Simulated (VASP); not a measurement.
# LiGa3 (Pm-3m) in VASP: further runs

Runs on LiGa3. Level: PBEsol. Tasks: single point.

All numbers are computed with VASP 6.6.1; they aren't measurements. Logs are shortened: lines on timing, memory, paths and dates and some standing lists are left out, and cuts for length are marked.

## Step 1: The cell of the first run

The structure is cubic, space group Pm-3m (No. 221). The conventional cell has a = 4.072 Å, b = 4.072 Å, c = 4.072 Å, α = 90.00°, β = 90.00°, γ = 90.00°. Li (site symmetry m-3m) has 12 Ga at 2.88 Å within 3.8 Å. Ga (site symmetry 4/mmm) has 4 Li at 2.88 Å and 8 Ga at 2.88 Å within 3.8 Å.

## Step 2: Single point, PBEsol

INCAR

```
SYSTEM = LiGa3
ALGO = Normal
EDIFF = 1E-6
ENCUT = 520
GGA = PS
ISIF = 2
ISMEAR = 1
LASPH = .TRUE.
LCHARG = .FALSE.
LREAL = .FALSE.
LWAVE = .FALSE.
NBANDS = 29
NELM = 80
PREC = Accurate
SIGMA = 0.25
```

KPOINTS

```
k-points
0
G
  6 6 6
  0 0 0
```

POSCAR

```
LiGa3
1.0
    4.0715480000      0.0000000000      0.0000000000
    0.0000000000      4.0715480000      0.0000000000
    0.0000000000      0.0000000000      4.0715480000
Li Ga
1 3
Direct
    0.0000000000      0.0000000000      0.0000000000
    0.5000000000      0.0000000000      0.5000000000
    0.0000000000      0.5000000000      0.5000000000
    0.5000000000      0.5000000000      0.0000000000
```

Potentials or basis: VASP PAW PBE potentials, release 64 (Li_sv, Ga_d).

Command:

```sh
$ cat potpaw_PBE.64/Li_sv/POTCAR potpaw_PBE.64/Ga_d/POTCAR > POTCAR
$ mpirun -np 1 vasp_std > vasp.out
```

OUTCAR:

```text
SYSTEM = LiGa3
   EDIFF = 1E-6
   ENCUT = 520
   GGA = PS
   ISIF = 2
   ISMEAR = 1
   LASPH = .TRUE.
   LREAL = .FALSE.
   NELM = 80
   PREC = Accurate

 ion  position               nearest neighbor table
   1  0.000  0.000  0.000-
   2  0.500  0.000  0.500-   3 2.88   4 2.88   4 2.88   3 2.88   4 2.88   4 2.88   3 2.88   3 2.88

   3  0.000  0.500  0.500-   2 2.88   4 2.88   4 2.88   2 2.88   2 2.88   4 2.88   4 2.88   2 2.88

   4  0.500  0.500  0.000-   2 2.88   3 2.88   2 2.88   3 2.88   2 2.88   2 2.88   3 2.88   3 2.88

  LATTYP: Found a simple cubic cell.
 ALAT       =     4.0715480000

  Lattice vectors:

 A1 = (   4.0715480000,   0.0000000000,   0.0000000000)
 A2 = (   0.0000000000,   4.0715480000,   0.0000000000)
 A3 = (   0.0000000000,   0.0000000000,   4.0715480000)

Analysis of symmetry for initial positions (statically):
=====================================================================
 Subroutine PRICEL returns:
 Original cell was already a primitive cell.

 Routine SETGRP: Setting up the symmetry group for a
 simple cubic supercell.

 Subroutine GETGRP returns: Found 48 space group operations
 (whereof 48 operations were pure point group operations)
 out of a pool of 48 trial point group operations.

The static configuration has the point symmetry O_h .

Analysis of symmetry for dynamics (positions and initial velocities):
=====================================================================
 Subroutine PRICEL returns:
 Original cell was already a primitive cell.

 Routine SETGRP: Setting up the symmetry group for a
 simple cubic supercell.

 Subroutine GETGRP returns: Found 48 space group operations
 (whereof 48 operations were pure point group operations)
 out of a pool of 48 trial point group operations.

The dynamic configuration has the point symmetry O_h .

 Subroutine INISYM returns: Found 48 space group operations
 (whereof 48 operations are pure point group operations),
 and found     1 'primitive' translations

----------------------------------------------------------------------------------------

                                     Primitive cell

  volume of cell :      67.4961

  direct lattice vectors                    reciprocal lattice vectors
     4.071548000  0.000000000  0.000000000     0.245606831  0.000000000  0.000000000
     0.000000000  4.071548000  0.000000000     0.000000000  0.245606831  0.000000000
     0.000000000  0.000000000  4.071548000     0.000000000  0.000000000  0.245606831

  length of vectors
     4.071548000  4.071548000  4.071548000     0.245606831  0.245606831  0.245606831

  position of ions in fractional coordinates (direct lattice)
     0.000000000  0.000000000  0.000000000
     0.500000000  0.000000000  0.500000000
     0.000000000  0.500000000  0.500000000
     0.500000000  0.500000000  0.000000000

  ion indices of the primitive-cell ions
   primitive index   ion index
                 1           1
                 2           2
                 3           3
                 4           4

----------------------------------------------------------------------------------------

 KPOINTS: k-points

Automatic generation of k-mesh.
 Grid dimensions read from file:
 generate k-points for:    6    6    6

 Generating k-lattice:

  Cartesian coordinates                     Fractional coordinates (reciprocal lattice)
     0.040934472  0.000000000  0.000000000     0.166666667  0.000000000  0.000000000
     0.000000000  0.040934472  0.000000000     0.000000000  0.166666667  0.000000000
     0.000000000  0.000000000  0.040934472     0.000000000  0.000000000  0.166666667

  Length of vectors
     0.040934472  0.040934472  0.040934472

  Shift w.r.t. Gamma in fractional coordinates (k-lattice)
     0.000000000  0.000000000  0.000000000

 Subroutine IBZKPT returns following result:
 ===========================================

 Found     20 irreducible k-points:

 Following reciprocal coordinates:
            Coordinates               Weight
  0.000000  0.000000  0.000000      1.000000
  0.166667  0.000000  0.000000      6.000000
  0.333333  0.000000  0.000000      6.000000
  0.500000  0.000000  0.000000      3.000000
  0.166667  0.166667  0.000000     12.000000
  0.333333  0.166667  0.000000     24.000000
[... 12 lines left out ...]
  0.500000  0.500000  0.333333      6.000000
  0.500000  0.500000  0.500000      1.000000
   k-points           NKPTS =     20   k-points in BZ     NKDIM =     20   number of bands    NBANDS=     29
   number of dos      NEDOS =    301   number of ions     NIONS =      4
   total plane-waves  NPLWV =  27000
   dimension x,y,z NGX =    30 NGY =   30 NGZ =   30
   dimension x,y,z NGXF=    60 NGYF=   60 NGZF=   60
   ions per type =               1   3
   NGX,Y,Z   is equivalent  to a cutoff of  12.25, 12.25, 12.25 a.u.
   NGXF,Y,Z  is equivalent  to a cutoff of  24.50, 24.50, 24.50 a.u.
 SYSTEM =  LiGa3
   PREC   = accura    normal or accurate (medium, high low for compatibility)
   ISTART =      0    job   : 0-new  1-cont  2-samecut
   ICHARG =      2    charge: 1-file 2-atom 10-const
   ISPIN  =      1    spin polarized calculation?
   LNONCOLLINEAR =      F non collinear calculations
   LSORBIT =      F    spin-orbit coupling
   LASPH  =      T    aspherical Exc in radial PAW
   ENCUT  =  520.0 eV  38.22 Ry    6.18 a.u.   7.57  7.57  7.57*2*pi/ulx,y,z
   NELM   =     80;   NELMIN=  2; NELMDL= -5     # of ELM steps
   EDIFF  = 0.1E-05   stopping-criterion for ELM
   LREAL  =      F    real-space projection
   EDIFFG = 0.1E-04   stopping-criterion for IOM
   NSW    =      0    number of steps for IOM
   IBRION =     -1    ionic relax: 0-MD 1-quasi-New 2-CG
   NFREE  =      0    steps in history (QN), initial steepest desc. (CG)
   ISIF   =      2    stress and relaxation
   ISYM   =      2    0-nonsym 1-usesym 2-fastsym
   POTIM  = 0.5000    time-step for ionic-motion
   TEBEG  =    0.0;   TEEND  =   0.0 temperature during run
   PSTRESS=    0.0 pullay stress
   NELECT =      42.0000    total number of electrons
   NUPDOWN=      -1.0000    fix difference up-down
   EMIN   =  10.00;   EMAX   =-10.00  energy-range for DOS
   EFERMI =   0.00;   METHOD = LEGACY
   ISMEAR =     1;   SIGMA  =   0.25  broadening in eV -4-tet -1-fermi 0-gaus
   EFERMI_NEDOS =   21; number of points for ismear=-14 and -15
   IALGO  =     38    algorithm
   IMIX   =      4    mixing-type and parameters
     AMIX     =   0.40;   BMIX     =  1.00
     AMIX_MAG =   1.60;   BMIX_MAG =  1.00
  volume/ion in A,a.u.               =      16.87       113.87
  Fermi-wavevector in a.u.,A,eV,Ry     =   1.397650  2.641175 26.577960  1.953425
  Thomas-Fermi vector in A             =   2.520885
   LORBIT       =      0    0 simple, 1 ext, 2 COOP (PROOUT), +10 PAW based schemes
   GGA     = PS    functional components
   LHFCALC =     F    Hartree Fock is set to
   AEXX    =    0.0000 exact exchange contribution
   IVDW    =     0    specifies the selected vdW correction
   LEPSILON=     F    determine dielectric tensor
   LRPA    =     F    only Hartree local field effects (RPA)
 non-spin polarized calculation
 Methfessel and Paxton  Order N= 1 SIGMA  =   0.25
  energy-cutoff  :      520.00
  volume of cell :       67.50
 maximum number of plane-waves:      1856
   NGX = 15   NGY = 15   NGZ = 15

 number of electron      42.0000084 magnetization

 Free energy of the ion-electron system (eV)
  ---------------------------------------------------
  ext. energy  EPLUGINS =         0.00000000
  ---------------------------------------------------
  free energy    TOTEN  =       -12.69071867 eV

  energy without entropy =      -12.66431781  energy(sigma->0) =      -12.68191838

 E-fermi :   5.1267     XC(G=0): -10.7239

 val. band max:        5.1104826751   @ k =   0.3333   0.1667   0.1667
 cond. band min:       5.1978588033   @ k =   0.3333   0.1667   0.0000
 fundamental gap:      0.0873761283
 Fermi energy:         5.1266660418

 k-point     1 :       0.0000    0.0000    0.0000
  band No.  band energies     occupation
      1     -40.6766      2.00000
      2      -9.9881      2.00000
      3      -9.9688      2.00000
      4      -9.9688      2.00000
      5      -9.9688      2.00000
      6      -9.8476      2.00000
[... 21 lines left out ...]
     28      12.0214      0.00000
     29      12.0214      0.00000

 k-point     2 :       0.1667    0.0000    0.0000
  band No.  band energies     occupation
      1     -40.6765      2.00000
      2      -9.9647      2.00000
      3      -9.9631      2.00000
      4      -9.9434      2.00000
      5      -9.9434      2.00000
      6      -9.8427      2.00000
[... 21 lines left out ...]
     28      11.8373      0.00000
     29      11.8373      0.00000

 k-point     3 :       0.3333    0.0000    0.0000
  band No.  band energies     occupation
      1     -40.6764      2.00000
      2      -9.9509      2.00000
      3      -9.9094      2.00000
      4      -9.8727      2.00000
      5      -9.8727      2.00000
      6      -9.8299      2.00000
[... 21 lines left out ...]
     28      12.5130      0.00000
     29      12.5130      0.00000

 k-point     4 :       0.5000    0.0000    0.0000
  band No.  band energies     occupation
      1     -40.6764      2.00000
      2      -9.9444      2.00000
      3      -9.8760      2.00000
      4      -9.8139      2.00000
      5      -9.7954      2.00000
      6      -9.7954      2.00000
[... 21 lines left out ...]
     28      13.2777      0.00000
     29      14.6282      0.00000

 k-point     5 :       0.1667    0.1667    0.0000
  band No.  band energies     occupation
      1     -40.6765      2.00000
      2      -9.9487      2.00000
      3      -9.9476      2.00000
      4      -9.9282      2.00000
      5      -9.9195      2.00000
      6      -9.8305      2.00000
[... 21 lines left out ...]
     28      11.2332      0.00000
     29      12.1201      0.00000
[... 382 lines left out ...]
     28      14.2738      0.00000
     29      14.6811      0.00000

 k-point    18 :       0.5000    0.3333    0.3333
  band No.  band energies     occupation
      1     -40.6759      2.00000
      2      -9.8957      2.00000
      3      -9.8705      2.00000
      4      -9.8483      2.00000
      5      -9.8454      2.00000
      6      -9.8306      2.00000
[... 21 lines left out ...]
     28      14.2152      0.00000
     29      15.1479      0.00000

 k-point    19 :       0.5000    0.5000    0.3333
  band No.  band energies     occupation
      1     -40.6759      2.00000
      2      -9.8813      2.00000
      3      -9.8804      2.00000
      4      -9.8804      2.00000
      5      -9.8649      2.00000
      6      -9.8217      2.00000
[... 21 lines left out ...]
     28      15.8324      0.00000
     29      16.2730      0.00000

 k-point    20 :       0.5000    0.5000    0.5000
  band No.  band energies     occupation
      1     -40.6760      2.00000
      2      -9.8953      2.00000
      3      -9.8953      2.00000
      4      -9.8953      2.00000
      5      -9.8790      2.00000
      6      -9.8261      2.00000
[... 21 lines left out ...]
     28      16.4802      0.00000
     29      16.4802      0.00000

------------------------ aborting loop because EDIFF is reached ----------------------------------------

  FORCE on cell =-STRESS in cart. coord.  units (eV):
  Direction    XX          YY          ZZ          XY          YZ          ZX
  --------------------------------------------------------------------------------------
  -------------------------------------------------------------------------------------
  Total       -0.9124154     -0.9124154     -0.9124154      0.0000000      0.0000000     -0.0000000
  in kB      -21.6583067    -21.6583067    -21.6583067      0.0000000      0.0000000     -0.0000000
  external PRESSURE =     -21.6583067 kB  Pullay stress =       0.0000000 kB

 VOLUME and BASIS-vectors are now :
 -----------------------------------------------------------------------------
  energy-cutoff  :      520.00
  volume of cell :       67.50
      direct lattice vectors                 reciprocal lattice vectors
     4.071548000  0.000000000  0.000000000     0.245606831  0.000000000  0.000000000
     0.000000000  4.071548000  0.000000000     0.000000000  0.245606831  0.000000000
     0.000000000  0.000000000  4.071548000     0.000000000  0.000000000  0.245606831

 POSITION                                       TOTAL-FORCE (eV/Angst)
 -----------------------------------------------------------------------------------
      0.00000      0.00000      0.00000         0.000000      0.000000      0.000000
      2.03577      0.00000      2.03577         0.000000      0.000000      0.000000
      0.00000      2.03577      2.03577         0.000000      0.000000      0.000000
      2.03577      2.03577      0.00000         0.000000      0.000000      0.000000
 -----------------------------------------------------------------------------------
    total drift:                                0.000000      0.000000     -0.000000

  FREE ENERGIE OF THE ION-ELECTRON SYSTEM (eV)
  ---------------------------------------------------
  free  energy   TOTEN  =       -12.6907186663 eV

  energy  without entropy=      -12.6643178110  energy(sigma->0) =      -12.68191838
```

Wall time 37 s (1 thread of Intel Xeon 8259CL, shared host); peak memory 0.18 GiB.

What came out:

| Quantity | Value |
| --- | --- |
| Free energy | -12.6907 eV |
| Band gap on the k mesh | zero (bands 21 and 22 overlap by 5.56 eV) |

Caveat: the cutoff is under 1.25 times the usual one of these potentials, so pressure, stress and relaxed cells hold a basis-set (Pulay) error; the PAW data sets were made with another functional, which shifts forces and pressure a little.

## Step 3: Single point, PBEsol

INCAR

```
SYSTEM = LiGa3
PREC = Accurate
ENCUT = 520
EDIFF = 1E-7
ISMEAR = 1
SIGMA = 0.15
LREAL = .FALSE.
LASPH = .TRUE.
NELM = 100
ALGO = Normal
ISIF = 2
LWAVE = .FALSE.
LCHARG = .TRUE.
GGA = PS
LELF = .TRUE.
LVHAR = .TRUE.
NBANDS = 29
```

KPOINTS

```
regular mesh
0
G
  6 6 6
  0 0 0
```

POSCAR is that of step 2.

Potentials or basis: VASP PAW PBE potentials, release 64 (Li_sv, Ga_d).

Command:

```sh
$ cat potpaw_PBE.64/Li_sv/POTCAR potpaw_PBE.64/Ga_d/POTCAR > POTCAR
$ mpirun -np 1 vasp_std > vasp.out
```

It took 52 s on 1 thread of Intel Xeon 8259CL, shared host; peak memory 0.18 GiB.

Results (log left out):

```yaml
Free_energy: -12.6811 eV
Band_gap_on_the_k_mesh: zero (bands 21 and 22 overlap by 5.56 eV)
```

Levels at points of the mesh, in eV from the Fermi level:
```csv
k point,band 19,band 20,band 21,band 22,band 23,band 24
"(0.00, 0.00, 0.00)",-2.02,-2.02,-1.87,-1.87,3.07,5.74
"(0.50, 0.00, 0.00)",-0.83,-0.10,-0.10,1.18,1.18,1.89
"(0.50, 0.50, 0.00)",-6.51,-3.57,2.29,2.40,2.54,2.54
"(0.50, 0.50, 0.50)",-4.87,-4.42,-3.27,-3.27,-3.27,2.34
```

Caveat: the cutoff is under 1.25 times the usual one of these potentials, so pressure, stress and relaxed cells hold a basis-set (Pulay) error; the PAW data sets were made with another functional, which shifts forces and pressure a little.

[end of part 1 of 2]
